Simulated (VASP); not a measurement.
# ScB2 in VASP: a series of runs, part 2 of 2

VASP 6.6.1. The steps go on from the part before.

### Step 3. Single point, r2SCAN

File POSCAR:

```
ScB2
1.0
    3.1500000000      0.0000000000      0.0000000000
   -1.5750000000      2.7279800000      0.0000000000
    0.0000000000      0.0000000000      3.5200000000
Sc B
1 2
Direct
    0.0000000000      0.0000000000      0.0000000000
    0.3333333333      0.6666666667      0.4715909091
    0.6666666667      0.3333333333      0.5000000000
```

File INCAR.step1:

```
SYSTEM = ScB2
ALGO     = Normal         ! electronic algorithm
EDIFF    = 1E-4           ! SCF threshold, eV
ENCUT    = 520            ! plane-wave cutoff, eV
GGA      = PE             ! functional
ISMEAR   = -1             ! smearing method
LASPH    = .TRUE.         ! aspherical terms in the spheres
LCHARG   = .FALSE.        ! write CHGCAR
LREAL    = .FALSE.        ! projectors in reciprocal space
LWAVE    = .TRUE.         ! write WAVECAR
NBANDS   = 16             ! bands
NELM     = 100            ! most SCF steps
PREC     = Accurate       ! precision mode
SIGMA    = 0.1            ! smearing width, eV
```

File INCAR.step2:

```
SYSTEM = ScB2
ALGO     = Normal         ! electronic algorithm
EDIFF    = 1E-6           ! SCF threshold, eV
ENCUT    = 520            ! plane-wave cutoff, eV
ISIF     = 2              ! what is computed and relaxed
ISMEAR   = -1             ! smearing method
ISTART   = 1            
LASPH    = .TRUE.         ! aspherical terms in the spheres
LCHARG   = .TRUE.         ! write CHGCAR
LELF     = .TRUE.         ! ELF
LMIXTAU  = .TRUE.       
LREAL    = .FALSE.        ! projectors in reciprocal space
LVHAR    = .TRUE.       
LWAVE    = .FALSE.        ! write WAVECAR
METAGGA  = R2SCAN         ! meta-GGA
NBANDS   = 16             ! bands
NELM     = 100            ! most SCF steps
PREC     = Accurate       ! precision mode
SIGMA    = 0.1            ! smearing width, eV
```

File KPOINTS:

```
k-points
0
G
  12 12 10
  0 0 0
```

Potentials or basis: VASP PAW PBE potentials, release 64 (Sc_sv, B).

Launch:

```bash
$ cat potpaw_PBE.64/Sc_sv/POTCAR potpaw_PBE.64/B/POTCAR > POTCAR
$ cp INCAR.step1 INCAR
$ mpirun -np 1 vasp_std > vasp.out
$ cp INCAR.step2 INCAR
$ mpirun -np 1 vasp_std > vasp.out
```

OUTCAR:

```text
SYSTEM = ScB2
   EDIFF = 1E-6
   ENCUT = 520
   ISIF = 2
   ISMEAR = -1
   ISTART = 1
   LASPH = .TRUE.
   LREAL = .FALSE.
   METAGGA = R2SCAN
   NELM = 100
   PREC = Accurate

 ion  position               nearest neighbor table
   1  0.000  0.000  0.000-   2 2.46   2 2.46   2 2.46   3 2.53   3 2.53   3 2.53   3 2.53   3 2.53
                             3 2.53   2 2.60   2 2.60   2 2.60
   2  0.333  0.667  0.472-   3 1.82   3 1.82   3 1.82   1 2.46   1 2.46   1 2.46   1 2.60   1 2.60
                             1 2.60
   3  0.667  0.333  0.500-   2 1.82   2 1.82   2 1.82   1 2.53   1 2.53   1 2.53   1 2.53   1 2.53
                             1 2.53

  LATTYP: Found a hexagonal cell.
 ALAT       =     3.1500000000
 C/A-ratio  =     1.1174603175

  Lattice vectors:

 A1 = (   3.1500000000,   0.0000000000,   0.0000000000)
 A2 = (  -1.5750000000,   2.7279800000,   0.0000000000)
 A3 = (   0.0000000000,   0.0000000000,   3.5200000000)

Analysis of symmetry for initial positions (statically):
=====================================================================
 Subroutine PRICEL returns:
 Original cell was already a primitive cell.

 Routine SETGRP: Setting up the symmetry group for a
 hexagonal supercell.

 Subroutine GETGRP returns: Found  6 space group operations
 (whereof  6 operations were pure point group operations)
 out of a pool of 24 trial point group operations.

The static configuration has the point symmetry C_3v.

Analysis of symmetry for dynamics (positions and initial velocities):
=====================================================================
 Subroutine PRICEL returns:
 Original cell was already a primitive cell.

 Routine SETGRP: Setting up the symmetry group for a
 hexagonal supercell.

 Subroutine GETGRP returns: Found  6 space group operations
 (whereof  6 operations were pure point group operations)
 out of a pool of 24 trial point group operations.

The dynamic configuration has the point symmetry C_3v.

 Subroutine INISYM returns: Found  6 space group operations
 (whereof  6 operations are pure point group operations),
 and found     1 'primitive' translations

----------------------------------------------------------------------------------------

                                     Primitive cell

  volume of cell :      30.2478

  direct lattice vectors                    reciprocal lattice vectors
     3.150000000  0.000000000  0.000000000     0.317460317  0.183285801  0.000000000
    -1.575000000  2.727980000  0.000000000     0.000000000  0.366571602  0.000000000
     0.000000000  0.000000000  3.520000000     0.000000000  0.000000000  0.284090909

  length of vectors
     3.150000000  3.149999981  3.520000000     0.366571600  0.366571602  0.284090909

  position of ions in fractional coordinates (direct lattice)
     0.000000000  0.000000000  0.000000000
     0.333333333  0.666666667  0.471590909
     0.666666667  0.333333333  0.500000000

  ion indices of the primitive-cell ions
   primitive index   ion index
                 1           1
                 2           2
                 3           3

----------------------------------------------------------------------------------------

 KPOINTS: k-points

Automatic generation of k-mesh.
 Grid dimensions read from file:
 generate k-points for:   12   12   10

 Generating k-lattice:

  Cartesian coordinates                     Fractional coordinates (reciprocal lattice)
     0.026455026  0.015273817  0.000000000     0.083333333 -0.000000000  0.000000000
     0.000000000  0.030547634  0.000000000     0.000000000  0.083333333  0.000000000
     0.000000000  0.000000000  0.028409091     0.000000000  0.000000000  0.100000000

  Length of vectors
     0.030547633  0.030547634  0.028409091

  Shift w.r.t. Gamma in fractional coordinates (k-lattice)
     0.000000000  0.000000000  0.000000000

 Subroutine IBZKPT returns following result:
 ===========================================

 Found    162 irreducible k-points:

 Following reciprocal coordinates:
            Coordinates               Weight
  0.000000  0.000000  0.000000      1.000000
  0.083333 -0.000000  0.000000      6.000000
  0.166667  0.000000  0.000000      6.000000
  0.250000 -0.000000  0.000000      6.000000
  0.333333  0.000000  0.000000      6.000000
  0.416667 -0.000000  0.000000      6.000000
[... 16 lines left out ...]
  0.166667  0.000000  0.100000      6.000000
  0.000000  0.166667  0.100000      6.000000
 [... further k-points ...]
   k-points           NKPTS =    162   k-points in BZ     NKDIM =    162   number of bands    NBANDS=     16
   number of dos      NEDOS =    301   number of ions     NIONS =      3
   total plane-waves  NPLWV =  16128
   dimension x,y,z NGX =    24 NGY =   24 NGZ =   28
   dimension x,y,z NGXF=    48 NGYF=   48 NGZF=   56
   ions per type =               1   2
   NGX,Y,Z   is equivalent  to a cutoff of  12.67, 12.67, 13.22 a.u.
   NGXF,Y,Z  is equivalent  to a cutoff of  25.33, 25.33, 26.45 a.u.
 SYSTEM =  ScB2
   PREC   = accura    normal or accurate (medium, high low for compatibility)
   ISTART =      1    job   : 0-new  1-cont  2-samecut
   ICHARG =      0    charge: 1-file 2-atom 10-const
   ISPIN  =      1    spin polarized calculation?
   LNONCOLLINEAR =      F non collinear calculations
   LSORBIT =      F    spin-orbit coupling
   LASPH  =      T    aspherical Exc in radial PAW
   ENCUT  =  520.0 eV  38.22 Ry    6.18 a.u.   5.86  5.86  6.54*2*pi/ulx,y,z
   NELM   =    100;   NELMIN=  2; NELMDL=  0     # of ELM steps
   EDIFF  = 0.1E-05   stopping-criterion for ELM
   LREAL  =      F    real-space projection
[... 7 lines left out ...]
   TEBEG  =    0.0;   TEEND  =   0.0 temperature during run
   PSTRESS=    0.0 pullay stress
   NELECT =      17.0000    total number of electrons
   NUPDOWN=      -1.0000    fix difference up-down
   EMIN   =  10.00;   EMAX   =-10.00  energy-range for DOS
   EFERMI =   0.00;   METHOD = LEGACY
   ISMEAR =    -1;   SIGMA  =   0.10  broadening in eV -4-tet -1-fermi 0-gaus
   EFERMI_NEDOS =   21; number of points for ismear=-14 and -15
   IALGO  =     38    algorithm
   IMIX   =      4    mixing-type and parameters
     AMIX     =   0.40;   BMIX     =  1.00
     AMIX_MAG =   1.60;   BMIX_MAG =  1.00
  volume/ion in A,a.u.               =      10.08        68.04
  Fermi-wavevector in a.u.,A,eV,Ry     =   1.351013  2.553045 24.833862  1.825237
  Thomas-Fermi vector in A             =   2.478470
   LORBIT       =      0    0 simple, 1 ext, 2 COOP (PROOUT), +10 PAW based schemes
   METAGGA = R2SCAN    functional components
   LHFCALC =     F    Hartree Fock is set to
   AEXX    =    0.0000 exact exchange contribution
   IVDW    =     0    specifies the selected vdW correction
   LEPSILON=     F    determine dielectric tensor
   LRPA    =     F    only Hartree local field effects (RPA)
 non-spin polarized calculation
  energy-cutoff  :      520.00
  volume of cell :       30.25
 maximum number of plane-waves:       828
   NGX = 11   NGY = 11   NGZ = 13

 number of electron      17.0000002 magnetization

 Free energy of the ion-electron system (eV)
  ---------------------------------------------------
  ext. energy  EPLUGINS =         0.00000000
  ---------------------------------------------------
  free energy    TOTEN  =       -28.70917839 eV

  energy without entropy =      -28.68321598  energy(sigma->0) =      -28.69619718

 E-fermi :   6.1331     XC(G=0): -12.6760

 val. band max:        6.1124404329   @ k =   0.1667   0.0000   0.0000
 cond. band min:       6.1529668298   @ k =   0.4167   0.0833   0.1000
 fundamental gap:      0.0405263969
 Fermi energy:         6.1330974980

 k-point     1 :       0.0000    0.0000    0.0000
  band No.  band energies     occupation
      1     -44.3317      2.00000
      2     -22.0966      2.00000
      3     -21.7834      2.00000
      4     -21.7834      2.00000
      5      -6.3718      2.00000
      6       4.2497      2.00000
[... 8 lines left out ...]
     15      12.8900      0.00000
     16      13.1336      0.00000
[... 419 lines left out ...]
 k-point    24 :       0.0000    0.1667    0.1000
  band No.  band energies     occupation
      1     -44.3133      2.00000
      2     -22.0900      2.00000
      3     -21.9140      2.00000
      4     -21.8108      2.00000
      5      -5.7425      2.00000
      6       3.5038      2.00000
[... 8 lines left out ...]
     15      14.5411      0.00000
     16      15.1577      0.00000

 [... further k-points ...]
[... 5 lines left out ...]
  --------------------------------------------------------------------------------------
  -------------------------------------------------------------------------------------
  Total        0.0201891      0.0201891      0.3256538      0.0000000      0.0000000      0.0000000
  in kB        1.0693845      1.0693845     17.2493354      0.0000000      0.0000000      0.0000000
  external PRESSURE =       6.4627015 kB  Pullay stress =       0.0000000 kB

 VOLUME and BASIS-vectors are now :
 -----------------------------------------------------------------------------
  energy-cutoff  :      520.00
  volume of cell :       30.25
      direct lattice vectors                 reciprocal lattice vectors
     3.150000000  0.000000000  0.000000000     0.317460317  0.183285801  0.000000000
    -1.575000000  2.727980000  0.000000000     0.000000000  0.366571602  0.000000000
     0.000000000  0.000000000  3.520000000     0.000000000  0.000000000  0.284090909

 POSITION                                       TOTAL-FORCE (eV/Angst)
 -----------------------------------------------------------------------------------
      0.00000      0.00000      0.00000        -0.000000      0.000000     -0.499348
     -0.00000      1.81865      1.66000         0.000000      0.000000      1.011077
      1.57500      0.90933      1.76000        -0.000000      0.000000     -0.511729
 -----------------------------------------------------------------------------------
    total drift:                                0.000000      0.000000     -0.000573

  FREE ENERGIE OF THE ION-ELECTRON SYSTEM (eV)
  ---------------------------------------------------
  free  energy   TOTEN  =       -28.7091783922 eV

  energy  without entropy=      -28.6832159762  energy(sigma->0) =      -28.69619718
```

Run time: 5.1 min. Hardware: 1 thread of Intel Xeon 8259CL, shared host; peak memory 0.21 GiB.

What came out:

```yaml
Free_energy: -28.7092 eV
Pressure: 0.6 GPa
Largest_force: 1.011 eV/Å
Band_gap_on_the_k_mesh: zero (an odd number of electrons rules out a gap without spin polarisation)
```

Forces in eV/Å, atoms in the order of the input:
```
Sc   0.000  0.000 -0.499
B    0.000  0.000  1.011
B    0.000  0.000 -0.512
```

Levels at points of the mesh, in eV from the Fermi level:
| k point | band 5 | band 6 | band 7 | band 8 | band 9 | band 10 | band 11 | band 12 | band 13 | band 14 |
| --- | --- | --- | --- | --- | --- | --- | --- | --- | --- | --- |
| (0.00, 0.00, 0.00) | -12.50 | -1.88 | -1.01 | -1.01 | -0.32 | 4.22 | 4.22 | 5.11 | 5.11 | 6.76 |
| (0.50, 0.00, 0.00) | -8.44 | -8.12 | -2.14 | -2.14 | -0.39 | 3.53 | 3.64 | 5.21 | 5.47 | 7.66 |
| (0.00, 0.00, 0.50) | -10.95 | -6.25 | 0.37 | 0.37 | 2.01 | 2.01 | 2.61 | 2.61 | 3.37 | 7.27 |
| (0.50, 0.00, 0.50) | -8.97 | -6.68 | -3.17 | -2.29 | -1.93 | 4.57 | 5.38 | 5.78 | 6.11 | 6.39 |

Caveat: the PAW data sets were made with another functional, which shifts forces and pressure a little; an odd number of electrons without spin polarisation forces a metal; a magnetic or distorted state may lie lower.

### Step 4. Single point, r2SCAN

Changes to POSCAR since step 3:

```diff
@@ -9,3 +9,3 @@
     0.0000000000      0.0000000000      0.0000000000
-    0.3333333333      0.6666666667      0.4715909091
+    0.3333333333      0.6666666667      0.5284090909
     0.6666666667      0.3333333333      0.5000000000
```

File INCAR.step1:

```
SYSTEM = ScB2
  PREC = Accurate
  ENCUT = 520
  ISMEAR = -1
  SIGMA = 0.1
  LREAL = .FALSE.
  LASPH = .TRUE.
  NELM = 100
  NBANDS = 16
  GGA = PE
  ALGO = Normal
  EDIFF = 1E-4
  LWAVE = .TRUE.
  LCHARG = .FALSE.
```

File INCAR.step2:

```
SYSTEM = ScB2
  PREC = Accurate
  ENCUT = 520
  EDIFF = 1E-6
  ISMEAR = -1
  SIGMA = 0.1
  LREAL = .FALSE.
  LASPH = .TRUE.
  NELM = 100
  ALGO = Normal
  ISIF = 2
  LWAVE = .FALSE.
  LCHARG = .FALSE.
  METAGGA = R2SCAN
  LMIXTAU = .TRUE.
  NBANDS = 16
  ISTART = 1
```

File KPOINTS:

```
regular mesh
0
G
  12 12 10
  0 0 0
```

Launch:

```bash
$ cat potpaw_PBE.64/Sc_sv/POTCAR potpaw_PBE.64/B/POTCAR > POTCAR
$ cp INCAR.step1 INCAR
$ mpirun -np 1 vasp_std > vasp.out
$ cp INCAR.step2 INCAR
$ mpirun -np 1 vasp_std > vasp.out
```

Run time: 4.2 min. Hardware: 1 thread of Intel Xeon 8259CL, shared host; peak memory 0.21 GiB.

The run converged. Its results:

```
Free energy            : -28.7092 eV
Pressure               : 0.6 GPa
Largest force          : 1.011 eV/Å
Band gap on the k mesh : zero (an odd number of electrons rules out a gap without spin polarisation)
```

Forces in eV/Å, atoms in the order of the input:
```
Sc   0.000  0.000  0.499
B    0.000  0.000 -1.011
B    0.000  0.000  0.512
```

Stress tensor (GPa, compression positive):
```
0.11 0.00 0.00
0.00 0.11 0.00
0.00 0.00 1.72
```

Levels at points of the mesh, in eV from the Fermi level:
```
           k point  band 6  band 7  band 8  band 9  band 10  band 11  band 12  band 13
(0.00, 0.00, 0.00)   -1.88   -1.01   -1.01   -0.32     4.22     4.22     5.11     5.11
(0.50, 0.00, 0.00)   -8.12   -2.14   -2.14   -0.39     3.53     3.64     5.21     5.47
(0.00, 0.00, 0.50)   -6.25    0.37    0.37    2.01     2.01     2.61     2.61     3.37
(0.50, 0.00, 0.50)   -6.68   -3.17   -2.29   -1.93     4.57     5.38     5.78     6.11
```

Caveat: the PAW data sets were made with another functional, which shifts forces and pressure a little; an odd number of electrons without spin polarisation forces a metal; a magnetic or distorted state may lie lower.

### Step 5. The runs side by side

```csv
cell,gap on the mesh (eV),pressure (GPa),largest force (eV/Å)
"as given, atomic positions A",none,0.2,-
"as given, atomic positions B",none,0.6,1.01
"as given, atomic positions C",none,0.6,1.01
```

Alike in all rows: task single point; level r2SCAN; potentials or basis VASP PAW PBE potentials, release 64 (Sc_sv, B); no spin polarisation; k mesh 12 × 12 × 10; cutoff (eV) 520; smearing fermi-dirac 0.1 eV.

Caveats: the PAW data sets were made with another functional, which shifts forces and pressure a little; an odd number of electrons without spin polarisation forces a metal; a magnetic or distorted state may lie lower.

Total energies depend on the potentials used, so only differences within one code and one set of settings carry meaning.

The gap in the log of VASP goes by the Fermi energy; the results here count the filled bands.